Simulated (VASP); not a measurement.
# MgPd (P4mm) in VASP: single point with r2SCAN

Aim: the single point of MgPd with r2SCAN.

Program: VASP 6.6.1. These are calculated values, not measurements. Logs are shortened: lines on timing, memory, paths and dates and some standing lists are left out, and cuts for length are marked.

## Step 1: The cell of the first run

Symmetry: P4mm, No. 99, tetragonal system. The conventional cell has a = 3.160 Å, b = 3.160 Å, c = 3.160 Å, α = 90.00°, β = 90.00°, γ = 90.00°. Mg (site symmetry 4mm) has 8 Pd at 2.67 to 2.81 Å and 6 Mg at 3.16 Å within 3.5 Å. Within 3.5 Å of Pd (site symmetry 4mm) lie 8 Mg at 2.67 to 2.81 Å and 6 Pd at 3.16 Å.

## Step 2: Single point, r2SCAN (all Mg atoms moved +0.125 Å, as atom 1 along Cartesian [1 0 0])

Input file POSCAR:

```
MgPd
1.0
    3.1600000000      0.0000000000      0.0000000000
    0.0000000000      3.1600000000      0.0000000000
    0.0000000000      0.0000000000      3.1600000000
Mg Pd
1 1
Direct
    0.0395569620      0.0000000000      0.0000000000
    0.5000000000      0.5000000000      0.5000000000
```

Input file INCAR.step1:

```
SYSTEM = MgPd
ALGO = Normal ; EDIFF = 1E-4
ENCUT = 520 ; GGA = PE
ISMEAR = 0 ; LASPH = .True.
LCHARG = .False. ; LREAL = .False.
LWAVE = .True. ; NBANDS = 13
NELM = 100 ; PREC = Accurate
SIGMA = 0.15
```

Input file INCAR.step2:

```
SYSTEM = MgPd
ALGO = Normal ; EDIFF = 1E-6
ENCUT = 520 ; ISIF = 2
ISMEAR = 0 ; ISTART = 1
LASPH = .True. ; LCHARG = .False.
LMIXTAU = .True. ; LREAL = .False.
LWAVE = .False. ; METAGGA = R2SCAN
NBANDS = 13 ; NELM = 100
PREC = Accurate ; SIGMA = 0.15
```

Input file KPOINTS:

```
k-points
0
Gamma
  16 16 16
  0 0 0
```

Potentials or basis: VASP PAW PBE potentials, release 64 (Mg, Pd).

On the command line:

```
> cat potpaw_PBE.64/Mg/POTCAR potpaw_PBE.64/Pd/POTCAR > POTCAR
> cp INCAR.step1 INCAR
> mpirun -np 1 vasp_std > vasp.out
> cp INCAR.step2 INCAR
> mpirun -np 1 vasp_std > vasp.out
```

OUTCAR:

```text
SYSTEM = MgPd
   EDIFF = 1E-6
   ENCUT = 520
   ISIF = 2
   ISMEAR = 0
   ISTART = 1
   LASPH = .True.
   LREAL = .False.
   METAGGA = R2SCAN
   NELM = 100
   PREC = Accurate

 ion  position               nearest neighbor table
   1  0.040  0.000  0.000-   2 2.67   2 2.67   2 2.67   2 2.67   2 2.81   2 2.81   2 2.81   2 2.81

   2  0.500  0.500  0.500-   1 2.67   1 2.67   1 2.67   1 2.67   1 2.81   1 2.81   1 2.81   1 2.81

  LATTYP: Found a simple cubic cell.
 ALAT       =     3.1600000000

  Lattice vectors:

 A1 = (   3.1600000000,   0.0000000000,   0.0000000000)
 A2 = (   0.0000000000,   3.1600000000,   0.0000000000)
 A3 = (   0.0000000000,   0.0000000000,   3.1600000000)

Analysis of symmetry for initial positions (statically):
=====================================================================
 Subroutine PRICEL returns:
 Original cell was already a primitive cell.

 Routine SETGRP: Setting up the symmetry group for a
 simple cubic supercell.

 Subroutine GETGRP returns: Found  8 space group operations
 (whereof  8 operations were pure point group operations)
 out of a pool of 48 trial point group operations.

The static configuration has the point symmetry C_4v.

Analysis of symmetry for dynamics (positions and initial velocities):
=====================================================================
 Subroutine PRICEL returns:
 Original cell was already a primitive cell.

 Routine SETGRP: Setting up the symmetry group for a
 simple cubic supercell.

 Subroutine GETGRP returns: Found  8 space group operations
 (whereof  8 operations were pure point group operations)
 out of a pool of 48 trial point group operations.

The dynamic configuration has the point symmetry C_4v.

 Subroutine INISYM returns: Found  8 space group operations
 (whereof  8 operations are pure point group operations),
 and found     1 'primitive' translations

----------------------------------------------------------------------------------------

                                     Primitive cell

  volume of cell :      31.5545

  direct lattice vectors                    reciprocal lattice vectors
     3.160000000  0.000000000  0.000000000     0.316455696  0.000000000  0.000000000
     0.000000000  3.160000000  0.000000000     0.000000000  0.316455696  0.000000000
     0.000000000  0.000000000  3.160000000     0.000000000  0.000000000  0.316455696

  length of vectors
     3.160000000  3.160000000  3.160000000     0.316455696  0.316455696  0.316455696

  position of ions in fractional coordinates (direct lattice)
     0.039556962  0.000000000  0.000000000
     0.500000000  0.500000000  0.500000000

  ion indices of the primitive-cell ions
   primitive index   ion index
                 1           1
                 2           2

----------------------------------------------------------------------------------------

 KPOINTS: k-points

Automatic generation of k-mesh.
 Grid dimensions read from file:
 generate k-points for:   16   16   16

 Generating k-lattice:

  Cartesian coordinates                     Fractional coordinates (reciprocal lattice)
     0.019778481  0.000000000  0.000000000     0.062500000  0.000000000  0.000000000
     0.000000000  0.019778481  0.000000000     0.000000000  0.062500000  0.000000000
     0.000000000  0.000000000  0.019778481     0.000000000  0.000000000  0.062500000

  Length of vectors
     0.019778481  0.019778481  0.019778481

  Shift w.r.t. Gamma in fractional coordinates (k-lattice)
     0.000000000  0.000000000  0.000000000

 Subroutine IBZKPT returns following result:
 ===========================================

 Found    405 irreducible k-points:

 Following reciprocal coordinates:
            Coordinates               Weight
  0.000000  0.000000  0.000000      1.000000
  0.062500  0.000000  0.000000      2.000000
  0.000000  0.062500  0.000000      4.000000
  0.125000  0.000000  0.000000      2.000000
  0.000000  0.125000  0.000000      4.000000
  0.187500  0.000000  0.000000      2.000000
[... 16 lines left out ...]
  0.187500  0.062500  0.000000      8.000000
  0.000000  0.187500  0.062500      8.000000
 [... further k-points ...]
   k-points           NKPTS =    405   k-points in BZ     NKDIM =    405   number of bands    NBANDS=     13
   number of dos      NEDOS =    301   number of ions     NIONS =      2
   total plane-waves  NPLWV =  13824
   dimension x,y,z NGX =    24 NGY =   24 NGZ =   24
   dimension x,y,z NGXF=    48 NGYF=   48 NGZF=   48
   ions per type =               1   1
   NGX,Y,Z   is equivalent  to a cutoff of  12.63, 12.63, 12.63 a.u.
   NGXF,Y,Z  is equivalent  to a cutoff of  25.25, 25.25, 25.25 a.u.
 SYSTEM =  MgPd
   PREC   = accura    normal or accurate (medium, high low for compatibility)
   ISTART =      1    job   : 0-new  1-cont  2-samecut
   ICHARG =      0    charge: 1-file 2-atom 10-const
   ISPIN  =      1    spin polarized calculation?
   LNONCOLLINEAR =      F non collinear calculations
   LSORBIT =      F    spin-orbit coupling
   LASPH  =      T    aspherical Exc in radial PAW
   ENCUT  =  520.0 eV  38.22 Ry    6.18 a.u.   5.88  5.88  5.88*2*pi/ulx,y,z
   NELM   =    100;   NELMIN=  2; NELMDL=  0     # of ELM steps
   EDIFF  = 0.1E-05   stopping-criterion for ELM
   LREAL  =      F    real-space projection
   EDIFFG = 0.1E-04   stopping-criterion for IOM
   NSW    =      0    number of steps for IOM
   IBRION =     -1    ionic relax: 0-MD 1-quasi-New 2-CG
   NFREE  =      0    steps in history (QN), initial steepest desc. (CG)
   ISIF   =      2    stress and relaxation
   ISYM   =      2    0-nonsym 1-usesym 2-fastsym
   POTIM  = 0.5000    time-step for ionic-motion
   TEBEG  =    0.0;   TEEND  =   0.0 temperature during run
   PSTRESS=    0.0 pullay stress
   NELECT =      12.0000    total number of electrons
   NUPDOWN=      -1.0000    fix difference up-down
   EMIN   =  10.00;   EMAX   =-10.00  energy-range for DOS
   EFERMI =   0.00;   METHOD = LEGACY
   ISMEAR =     0;   SIGMA  =   0.15  broadening in eV -4-tet -1-fermi 0-gaus
   EFERMI_NEDOS =   21; number of points for ismear=-14 and -15
   IALGO  =     38    algorithm
   IMIX   =      4    mixing-type and parameters
     AMIX     =   0.40;   BMIX     =  1.00
     AMIX_MAG =   1.60;   BMIX_MAG =  1.00
  volume/ion in A,a.u.               =      15.78       106.47
  Fermi-wavevector in a.u.,A,eV,Ry     =   1.186082  2.241371 19.140557  1.406791
  Thomas-Fermi vector in A             =   2.322263
   LORBIT       =      0    0 simple, 1 ext, 2 COOP (PROOUT), +10 PAW based schemes
   METAGGA = R2SCAN    functional components
   LHFCALC =     F    Hartree Fock is set to
   AEXX    =    0.0000 exact exchange contribution
   IVDW    =     0    specifies the selected vdW correction
   LEPSILON=     F    determine dielectric tensor
   LRPA    =     F    only Hartree local field effects (RPA)
 non-spin polarized calculation
 Gauss-broadening in eV      SIGMA  =   0.15
  energy-cutoff  :      520.00
  volume of cell :       31.55
 maximum number of plane-waves:       876
 NGX is ok and might be reduce to    24
   NGX = 11   NGY = 11   NGZ = 11

 number of electron      12.0000002 magnetization

 Free energy of the ion-electron system (eV)
  ---------------------------------------------------
  ext. energy  EPLUGINS =         0.00000000
  ---------------------------------------------------
  free energy    TOTEN  =       -28.53367294 eV

  energy without entropy =      -28.52568659  energy(sigma->0) =      -28.52967976

 E-fermi :   6.7371     XC(G=0): -12.0598

 val. band max:        6.7241650379   @ k =   0.4375   0.0625   0.0625
 cond. band min:       6.7452496027   @ k =   0.0000   0.4375   0.1250
 fundamental gap:      0.0210845648
 Fermi energy:         6.7370522035

 k-point     1 :       0.0000    0.0000    0.0000
  band No.  band energies     occupation
      1      -1.2870      2.00000
      2       2.4423      2.00000
      3       2.4566      2.00000
      4       4.4929      2.00000
      5       4.5076      2.00000
      6       4.5076      2.00000
      7      14.2151      0.00000
      8      14.2460      0.00000
      9      14.2460      0.00000
     10      16.9604      0.00000
     11      17.0077      0.00000
     12      22.2236      0.00000
     13      26.9814      0.00000

 k-point     2 :       0.0625    0.0000    0.0000
  band No.  band energies     occupation
      1      -1.2189      2.00000
      2       2.4563      2.00000
      3       2.4852      2.00000
      4       4.4731      2.00000
      5       4.4731      2.00000
      6       4.4967      2.00000
      7      13.5596      0.00000
      8      14.3395      0.00000
      9      14.3395      0.00000
     10      16.9128      0.00000
     11      17.5562      0.00000
     12      22.4542      0.00000
     13      26.6539      0.00000

 k-point     3 :       0.0000    0.0625    0.0000
  band No.  band energies     occupation
      1      -1.2187      2.00000
      2       2.4635      2.00000
      3       2.4780      2.00000
      4       4.4582      2.00000
      5       4.4731      2.00000
      6       4.5113      2.00000
      7      13.5616      0.00000
      8      14.3340      0.00000
      9      14.3398      0.00000
     10      16.9483      0.00000
     11      17.5201      0.00000
     12      22.4577      0.00000
     13      26.5790      0.00000

 k-point     4 :       0.1250    0.0000    0.0000
  band No.  band energies     occupation
      1      -1.0172      2.00000
      2       2.4964      2.00000
      3       2.5674      2.00000
      4       4.3773      2.00000
      5       4.3773      2.00000
      6       4.5074      2.00000
      7      12.2993      0.00000
      8      14.6112      0.00000
      9      14.6112      0.00000
     10      16.7759      0.00000
     11      18.4660      0.00000
     12      23.1727      0.00000
     13      25.8495      0.00000

 k-point     5 :       0.0000    0.1250    0.0000
  band No.  band energies     occupation
      1      -1.0163      2.00000
      2       2.5062      2.00000
      3       2.5578      2.00000
      4       4.3621      2.00000
      5       4.3771      2.00000
      6       4.5218      2.00000
      7      12.2989      0.00000
      8      14.6044      0.00000
      9      14.6125      0.00000
     10      16.8125      0.00000
     11      18.4226      0.00000
     12      23.1831      0.00000
     13      25.7950      0.00000
[... 257 lines left out ...]
 k-point    22 :       0.0625    0.0000    0.1250
  band No.  band energies     occupation
      1      -0.9490      2.00000
      2       2.5274      2.00000
      3       2.5801      2.00000
      4       4.3396      2.00000
      5       4.3656      2.00000
      6       4.4880      2.00000
      7      12.3539      0.00000
      8      13.9384      0.00000
      9      14.7072      0.00000
     10      17.1731      0.00000
     11      18.6635      0.00000
     12      23.3361      0.00000
     13      25.1160      0.00000

 k-point    23 :       0.1875    0.0625    0.0000
  band No.  band energies     occupation
      1      -0.6244      2.00000
      2       2.5812      2.00000
      3       2.7127      2.00000
      4       4.2003      2.00000
      5       4.2431      2.00000
      6       4.4898      2.00000
      7      11.0048      0.00000
      8      14.2969      0.00000
      9      15.1341      0.00000
     10      16.9921      0.00000
     11      19.5129      0.00000
     12      23.9750      0.00000
     13      24.6144      0.00000

 k-point    24 :       0.0000    0.1875    0.0625
  band No.  band energies     occupation
      1      -0.6222      2.00000
      2       2.5921      2.00000
      3       2.7021      2.00000
      4       4.1845      2.00000
      5       4.2430      2.00000
      6       4.5039      2.00000
      7      11.0040      0.00000
      8      14.2694      0.00000
      9      15.1708      0.00000
     10      17.0083      0.00000
     11      19.4683      0.00000
     12      24.0402      0.00000
     13      24.5077      0.00000

 [... further k-points ...]

------------------------ aborting loop because EDIFF is reached ----------------------------------------

  FORCE on cell =-STRESS in cart. coord.  units (eV):
  Direction    XX          YY          ZZ          XY          YZ          ZX
  --------------------------------------------------------------------------------------
  -------------------------------------------------------------------------------------
  Total       -0.1266291     -0.0157237     -0.0157237      0.0000000      0.0000000      0.0000000
  in kB       -6.4295840     -0.7983684     -0.7983684      0.0000000      0.0000000      0.0000000
  external PRESSURE =      -2.6754403 kB  Pullay stress =       0.0000000 kB

 VOLUME and BASIS-vectors are now :
 -----------------------------------------------------------------------------
  energy-cutoff  :      520.00
  volume of cell :       31.55
      direct lattice vectors                 reciprocal lattice vectors
     3.160000000  0.000000000  0.000000000     0.316455696  0.000000000  0.000000000
     0.000000000  3.160000000  0.000000000     0.000000000  0.316455696  0.000000000
     0.000000000  0.000000000  3.160000000     0.000000000  0.000000000  0.316455696

 POSITION                                       TOTAL-FORCE (eV/Angst)
 -----------------------------------------------------------------------------------
      0.12500      0.00000      0.00000        -0.529696      0.000000      0.000000
      1.58000      1.58000      1.58000         0.529696      0.000000     -0.000000
 -----------------------------------------------------------------------------------
    total drift:                               -0.000310     -0.000000     -0.000000

  FREE ENERGIE OF THE ION-ELECTRON SYSTEM (eV)
  ---------------------------------------------------
  free  energy   TOTEN  =       -28.5336729356 eV

  energy  without entropy=      -28.5256865903  energy(sigma->0) =      -28.52967976
```

Wall time 6.8 min (1 thread of Intel Xeon Platinum 8259CL at 2.50GHz (Skylake/Cascade Lake), shared host); peak memory 0.3 GiB.

Results:

| Item | Value |
| --- | --- |
| Free energy | -28.5337 eV |
| Pressure | -0.3 GPa |
| Largest force | 0.530 eV/Å |
| Band gap on the k mesh | zero (bands 6 and 7 overlap by 3.87 eV) |

Forces in eV/Å, atoms in the order of the input:
```
Mg  -0.530  0.000  0.000
Pd   0.530  0.000  0.000
```

Levels at points of the mesh, in eV from the Fermi level:
| k point | band 4 | band 5 | band 6 | band 7 | band 8 | band 9 |
| --- | --- | --- | --- | --- | --- | --- |
| (0.00, 0.00, 0.00) | -2.24 | -2.23 | -2.23 | 7.48 | 7.51 | 7.51 |
| (0.50, 0.00, 0.00) | -3.02 | -3.02 | -2.14 | -0.32 | 8.91 | 10.96 |
| (0.00, 0.50, 0.00) | -3.04 | -3.02 | -2.13 | -0.34 | 8.91 | 10.98 |
| (0.50, 0.50, 0.00) | -2.91 | -1.46 | -0.33 | -0.32 | 2.80 | 5.57 |
| (0.00, 0.50, 0.50) | -2.91 | -1.46 | -0.33 | -0.33 | 2.78 | 5.56 |
| (0.50, 0.50, 0.50) | -1.41 | -1.41 | 3.53 | 3.53 | 3.57 | 6.83 |

Caveat: the cell differs from its parent crystal (all Mg atoms moved +0.125 Å, as atom 1 along Cartesian [1 0 0]); the PAW data sets were made with another functional, which shifts forces and pressure a little.

The gap in the log of VASP goes by the Fermi energy; the results here count the filled bands.